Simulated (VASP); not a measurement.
# LaPt5 (P6/mmm) in VASP: single point with PBEsol

Aim: the single point of LaPt5 with PBEsol.

All numbers are computed with VASP 6.6.1; they aren't measurements. Logs are shortened: lines on timing, memory, paths and dates and some standing lists are left out, and cuts for length are marked.

## 1. The cell of the first run

It takes space group P6/mmm (No. 191, hexagonal). Conventional cell: a = 5.386 Å, b = 5.386 Å, c = 4.376 Å, α = 90.00°, β = 90.00°, γ = 120.00°. Within 4.1 Å of La (site symmetry 6/mmm) lie 18 Pt at 3.11 to 3.47 Å. Within 3.5 Å of Pt (site symmetry -6m2) lie 9 Pt at 2.68 to 3.11 Å and 3 La at 3.11 Å. Pt (site symmetry mmm) has 8 Pt at 2.68 to 2.69 Å and 4 La at 3.47 Å within 3.5 Å.

## 2. Single point, PBEsol

Contents of INCAR:

```
PREC = Accurate ; ENCUT = 500
EDIFF = 1E-6 ; ISMEAR = -1
SIGMA = 0.05 ; LREAL = False
LASPH = True ; NELM = 200
ALGO = Normal ; ISIF = 2
LWAVE = False ; LCHARG = False
GGA = PS ; NBANDS = 40
GGA_COMPAT = False ; LMAXMIX = 6
```

Contents of KPOINTS:

```
regular mesh
0
Gamma
  5 5 5
```

Contents of POSCAR:

```
LaPt5
1.0
    5.3860000000      0.0000000000      0.0000000000
   -2.6930000000      4.6644128248      0.0000000000
    0.0000000000      0.0000000000      4.3760000000
La Pt
1 5
Direct
    0.0000000000      0.0000000000      0.0000000000
    0.3333330000      0.6666670000      0.0000000000
    0.6666670000      0.3333330000      0.0000000000
    0.5000000000      0.0000000000      0.5000000000
    0.5000000000      0.5000000000      0.5000000000
    0.0000000000      0.5000000000      0.5000000000
```

Potentials or basis: VASP PAW PBE potentials, release 64 (La, Pt).

The run is started by

```
$ cat potpaw_PBE.64/La/POTCAR potpaw_PBE.64/Pt/POTCAR > POTCAR
$ mpirun -np 1 vasp_std > vasp.out
```

OUTCAR:

```text
PREC = Accurate
   ENCUT = 500
   EDIFF = 1E-6
   ISMEAR = -1
   LREAL = False
   LASPH = True
   NELM = 200
   ISIF = 2
   GGA = PS

 ion  position               nearest neighbor table
   1  0.000  0.000  0.000-   2 3.11   3 3.11   3 3.11   2 3.11   3 3.11   2 3.11   4 3.47   4 3.47
                             4 3.47   4 3.47   6 3.47   6 3.47   6 3.47   5 3.47   5 3.47   6 3.47
   2  0.333  0.667  0.000-   6 2.68   6 2.68   4 2.68   4 2.68   5 2.68   5 2.68   1 3.11   3 3.11
                             3 3.11   1 3.11   1 3.11   3 3.11
   3  0.667  0.333  0.000-   6 2.68   6 2.68   4 2.68   4 2.68   5 2.68   5 2.68   1 3.11   2 3.11
                             2 3.11   1 3.11   1 3.11   2 3.11
   4  0.500  0.000  0.500-   2 2.68   3 2.68   2 2.68   3 2.68   5 2.69   6 2.69   5 2.69   6 2.69
                             1 3.47   1 3.47   1 3.47   1 3.47
   5  0.500  0.500  0.500-   2 2.68   3 2.68   2 2.68   3 2.68   6 2.69   6 2.69   4 2.69   4 2.69
                             1 3.47   1 3.47   1 3.47   1 3.47
   6  0.000  0.500  0.500-   2 2.68   3 2.68   2 2.68   3 2.68   5 2.69   5 2.69   4 2.69   4 2.69
                             1 3.47   1 3.47   1 3.47   1 3.47

  LATTYP: Found a hexagonal cell.
 ALAT       =     5.3860000000
 C/A-ratio  =     0.8124767917

  Lattice vectors:

 A1 = (   5.3860000000,   0.0000000000,   0.0000000000)
 A2 = (  -2.6930000000,   4.6644128248,   0.0000000000)
 A3 = (   0.0000000000,   0.0000000000,   4.3760000000)

Analysis of symmetry for initial positions (statically):
=====================================================================
 Subroutine PRICEL returns:
 Original cell was already a primitive cell.

 Routine SETGRP: Setting up the symmetry group for a
 hexagonal supercell.

 Subroutine GETGRP returns: Found 24 space group operations
 (whereof 24 operations were pure point group operations)
 out of a pool of 24 trial point group operations.

The static configuration has the point symmetry D_6h.

Analysis of symmetry for dynamics (positions and initial velocities):
=====================================================================
 Subroutine PRICEL returns:
 Original cell was already a primitive cell.

 Routine SETGRP: Setting up the symmetry group for a
 hexagonal supercell.

 Subroutine GETGRP returns: Found 24 space group operations
 (whereof 24 operations were pure point group operations)
 out of a pool of 24 trial point group operations.

The dynamic configuration has the point symmetry D_6h.

 Subroutine INISYM returns: Found 24 space group operations
 (whereof 24 operations are pure point group operations),
 and found     1 'primitive' translations

----------------------------------------------------------------------------------------

                                     Primitive cell

  volume of cell :     109.9362

  direct lattice vectors                    reciprocal lattice vectors
     5.386000000  0.000000000  0.000000000     0.185666543  0.107194629  0.000000000
    -2.693000000  4.664412825  0.000000000     0.000000000  0.214389257  0.000000000
     0.000000000  0.000000000  4.376000000     0.000000000  0.000000000  0.228519196

  length of vectors
     5.386000000  5.386000000  4.376000000     0.214389257  0.214389257  0.228519196

  position of ions in fractional coordinates (direct lattice)
     0.000000000  0.000000000  0.000000000
     0.333333000  0.666667000  0.000000000
     0.666667000  0.333333000  0.000000000
     0.500000000  0.000000000  0.500000000
     0.500000000  0.500000000  0.500000000
     0.000000000  0.500000000  0.500000000

  ion indices of the primitive-cell ions
   primitive index   ion index
                 1           1
                 2           2
                 3           3
                 4           4
                 5           5
                 6           6

----------------------------------------------------------------------------------------

 KPOINTS: regular mesh

Automatic generation of k-mesh.
 Grid dimensions read from file:
 generate k-points for:    5    5    5

 Generating k-lattice:

  Cartesian coordinates                     Fractional coordinates (reciprocal lattice)
     0.037133309  0.021438926  0.000000000     0.200000000  0.000000000  0.000000000
     0.000000000  0.042877851  0.000000000     0.000000000  0.200000000  0.000000000
     0.000000000  0.000000000  0.045703839     0.000000000  0.000000000  0.200000000

  Length of vectors
     0.042877851  0.042877851  0.045703839

  Shift w.r.t. Gamma in fractional coordinates (k-lattice)
     0.000000000  0.000000000  0.000000000

 Subroutine IBZKPT returns following result:
 ===========================================

 Found     15 irreducible k-points:

 Following reciprocal coordinates:
            Coordinates               Weight
  0.000000  0.000000  0.000000      1.000000
  0.200000  0.000000  0.000000      6.000000
  0.400000 -0.000000  0.000000      6.000000
  0.200000  0.200000  0.000000      6.000000
  0.400000  0.200000  0.000000      6.000000
  0.000000  0.000000  0.200000      2.000000
  0.200000  0.000000  0.200000     12.000000
  0.400000 -0.000000  0.200000     12.000000
  0.200000  0.200000  0.200000     12.000000
  0.400000  0.200000  0.200000     12.000000
  0.000000  0.000000  0.400000      2.000000
  0.200000  0.000000  0.400000     12.000000
  0.400000 -0.000000  0.400000     12.000000
  0.200000  0.200000  0.400000     12.000000
  0.400000  0.200000  0.400000     12.000000
   k-points           NKPTS =     15   k-points in BZ     NKDIM =     15   number of bands    NBANDS=     40
   number of dos      NEDOS =    301   number of ions     NIONS =      6
   total plane-waves  NPLWV =  51200
   dimension x,y,z NGX =    40 NGY =   40 NGZ =   32
   dimension x,y,z NGXF=    80 NGYF=   80 NGZF=   64
   ions per type =               1   5
   NGX,Y,Z   is equivalent  to a cutoff of  12.35, 12.35, 12.16 a.u.
   NGXF,Y,Z  is equivalent  to a cutoff of  24.69, 24.69, 24.31 a.u.
 SYSTEM =  unknown system
   PREC   = accura    normal or accurate (medium, high low for compatibility)
   ISTART =      0    job   : 0-new  1-cont  2-samecut
   ICHARG =      2    charge: 1-file 2-atom 10-const
   ISPIN  =      1    spin polarized calculation?
   LNONCOLLINEAR =      F non collinear calculations
   LSORBIT =      F    spin-orbit coupling
   LASPH  =      T    aspherical Exc in radial PAW
   ENCUT  =  500.0 eV  36.75 Ry    6.06 a.u.   9.82  9.82  7.98*2*pi/ulx,y,z
   NELM   =    200;   NELMIN=  2; NELMDL= -5     # of ELM steps
   EDIFF  = 0.1E-05   stopping-criterion for ELM
   LREAL  =      F    real-space projection
   EDIFFG = 0.1E-04   stopping-criterion for IOM
   NSW    =      0    number of steps for IOM
   IBRION =     -1    ionic relax: 0-MD 1-quasi-New 2-CG
   NFREE  =      0    steps in history (QN), initial steepest desc. (CG)
   ISIF   =      2    stress and relaxation
   ISYM   =      2    0-nonsym 1-usesym 2-fastsym
   POTIM  = 0.5000    time-step for ionic-motion
   TEBEG  =    0.0;   TEEND  =   0.0 temperature during run
   PSTRESS=    0.0 pullay stress
   NELECT =      61.0000    total number of electrons
   NUPDOWN=      -1.0000    fix difference up-down
   EMIN   =  10.00;   EMAX   =-10.00  energy-range for DOS
   EFERMI =   0.00;   METHOD = LEGACY
   ISMEAR =    -1;   SIGMA  =   0.05  broadening in eV -4-tet -1-fermi 0-gaus
   EFERMI_NEDOS =   21; number of points for ismear=-14 and -15
   IALGO  =     38    algorithm
   IMIX   =      4    mixing-type and parameters
     AMIX     =   0.40;   BMIX     =  1.00
     AMIX_MAG =   1.60;   BMIX_MAG =  1.00
  volume/ion in A,a.u.               =      18.32       123.65
  Fermi-wavevector in a.u.,A,eV,Ry     =   1.345255  2.542163 24.622607  1.809711
  Thomas-Fermi vector in A             =   2.473183
   LORBIT       =      0    0 simple, 1 ext, 2 COOP (PROOUT), +10 PAW based schemes
   GGA     = PS    functional components
   LHFCALC =     F    Hartree Fock is set to
   AEXX    =    0.0000 exact exchange contribution
   IVDW    =     0    specifies the selected vdW correction
   LEPSILON=     F    determine dielectric tensor
   LRPA    =     F    only Hartree local field effects (RPA)
 non-spin polarized calculation
  energy-cutoff  :      500.00
  volume of cell :      109.94
 maximum number of plane-waves:      2805
 NGX is ok and might be reduce to    40
   NGX = 19   NGY = 19   NGZ = 15

 number of electron      60.9999996 magnetization

 Free energy of the ion-electron system (eV)
  ---------------------------------------------------
  ext. energy  EPLUGINS =         0.00000000
  ---------------------------------------------------
  free energy    TOTEN  =       -44.55971644 eV

  energy without entropy =      -44.51840648  energy(sigma->0) =      -44.53906146

 E-fermi :  10.0601     XC(G=0): -12.4569

 val. band max:       10.0493667694   @ k =   0.2000   0.2000   0.2000
 cond. band min:      10.1648308543   @ k =   0.2000   0.2000   0.4000
 fundamental gap:      0.1154640849
 Fermi energy:        10.0600670438

 k-point     1 :       0.0000    0.0000    0.0000
  band No.  band energies     occupation
      1     -22.0889      2.00000
      2      -5.9229      2.00000
      3      -5.9229      2.00000
      4      -5.7961      2.00000
      5       0.6416      2.00000
      6       3.2740      2.00000
[... 32 lines left out ...]
     39      12.8164      0.00000
     40      12.8164      0.00000

 k-point     2 :       0.2000    0.0000    0.0000
  band No.  band energies     occupation
      1     -22.0872      2.00000
      2      -5.9635      2.00000
      3      -5.9217      2.00000
      4      -5.8018      2.00000
      5       1.0085      2.00000
      6       3.5903      2.00000
[... 32 lines left out ...]
     39      12.8025      0.00000
     40      12.8429      0.00000

 k-point     3 :       0.4000   -0.0000    0.0000
  band No.  band energies     occupation
      1     -22.0847      2.00000
      2      -6.0231      2.00000
      3      -5.9197      2.00000
      4      -5.8110      2.00000
      5       1.8598      2.00000
      6       3.4559      2.00000
[... 32 lines left out ...]
     39      12.8918      0.00000
     40      12.9094      0.00000

 k-point     4 :       0.2000    0.2000    0.0000
  band No.  band energies     occupation
      1     -22.0852      2.00000
      2      -5.9993      2.00000
      3      -5.9327      2.00000
      4      -5.8092      2.00000
      5       1.6392      2.00000
      6       3.7415      2.00000
[... 32 lines left out ...]
     39      12.8830      0.00000
     40      12.8975      0.00000
[... 385 lines left out ...]
     39      12.8346      0.00000
     40      12.8787      0.00000

 k-point    14 :       0.2000    0.2000    0.4000
  band No.  band energies     occupation
      1     -22.0759      2.00000
      2      -6.0050      2.00000
      3      -5.9547      2.00000
      4      -5.9137      2.00000
      5       2.8145      2.00000
      6       3.1684      2.00000
[... 32 lines left out ...]
     39      12.8554      0.00000
     40      12.8643      0.00000

 k-point    15 :       0.4000    0.2000    0.4000
  band No.  band energies     occupation
      1     -22.0750      2.00000
      2      -5.9960      2.00000
      3      -5.9576      2.00000
      4      -5.9175      2.00000
      5       3.2039      2.00000
      6       3.3518      2.00000
[... 32 lines left out ...]
     39      12.8410      0.00000
     40      12.9002      0.00000

------------------------ aborting loop because EDIFF is reached ----------------------------------------

  FORCE on cell =-STRESS in cart. coord.  units (eV):
  Direction    XX          YY          ZZ          XY          YZ          ZX
  --------------------------------------------------------------------------------------
  -------------------------------------------------------------------------------------
  Total       -0.4538935     -0.4538935     -0.2941967      0.0000000      0.0000000      0.0000000
  in kB       -6.6149089     -6.6149089     -4.2875353      0.0000000      0.0000000      0.0000000
  external PRESSURE =      -5.8391177 kB  Pullay stress =       0.0000000 kB

 VOLUME and BASIS-vectors are now :
 -----------------------------------------------------------------------------
  energy-cutoff  :      500.00
  volume of cell :      109.94
      direct lattice vectors                 reciprocal lattice vectors
     5.386000000  0.000000000  0.000000000     0.185666543  0.107194629  0.000000000
    -2.693000000  4.664412825  0.000000000     0.000000000  0.214389257  0.000000000
     0.000000000  0.000000000  4.376000000     0.000000000  0.000000000  0.228519196

 POSITION                                       TOTAL-FORCE (eV/Angst)
 -----------------------------------------------------------------------------------
      0.00000      0.00000      0.00000         0.000000      0.000000     -0.000000
     -0.00000      3.10961      0.00000        -0.000000      0.000000      0.000000
      2.69300      1.55480      0.00000         0.000000      0.000000     -0.000000
      2.69300      0.00000      2.18800         0.000000      0.000000     -0.000000
      1.34650      2.33221      2.18800         0.000000      0.000000     -0.000000
     -1.34650      2.33221      2.18800         0.000000      0.000000     -0.000000
 -----------------------------------------------------------------------------------
    total drift:                               -0.000000      0.000000      0.000000

  FREE ENERGIE OF THE ION-ELECTRON SYSTEM (eV)
  ---------------------------------------------------
  free  energy   TOTEN  =       -44.5597164403 eV

  energy  without entropy=      -44.5184064833  energy(sigma->0) =      -44.53906146
```

It took 2.3 min on 1 thread of Intel Xeon (Emerald Rapids), shared host; peak memory 0.25 GiB.

Results:

```
Free energy            : -44.5597 eV
Pressure               : -0.6 GPa
Band gap on the k mesh : zero (an odd number of electrons rules out a gap without spin polarisation)
```

Levels at points of the mesh, in eV from the Fermi level:
| k point | band 28 | band 29 | band 30 | band 31 | band 32 | band 33 |
| --- | --- | --- | --- | --- | --- | --- |
| (0.00, 0.00, 0.00) | 0.11 | 0.55 | 0.55 | 0.68 | 0.98 | 1.92 |

Caveat: the PAW data sets were made with another functional, which shifts forces and pressure a little; spin-orbit coupling is left out, which moves the levels of the heavy elements.

The gap in the log of VASP goes by the Fermi energy; the results here count the filled bands.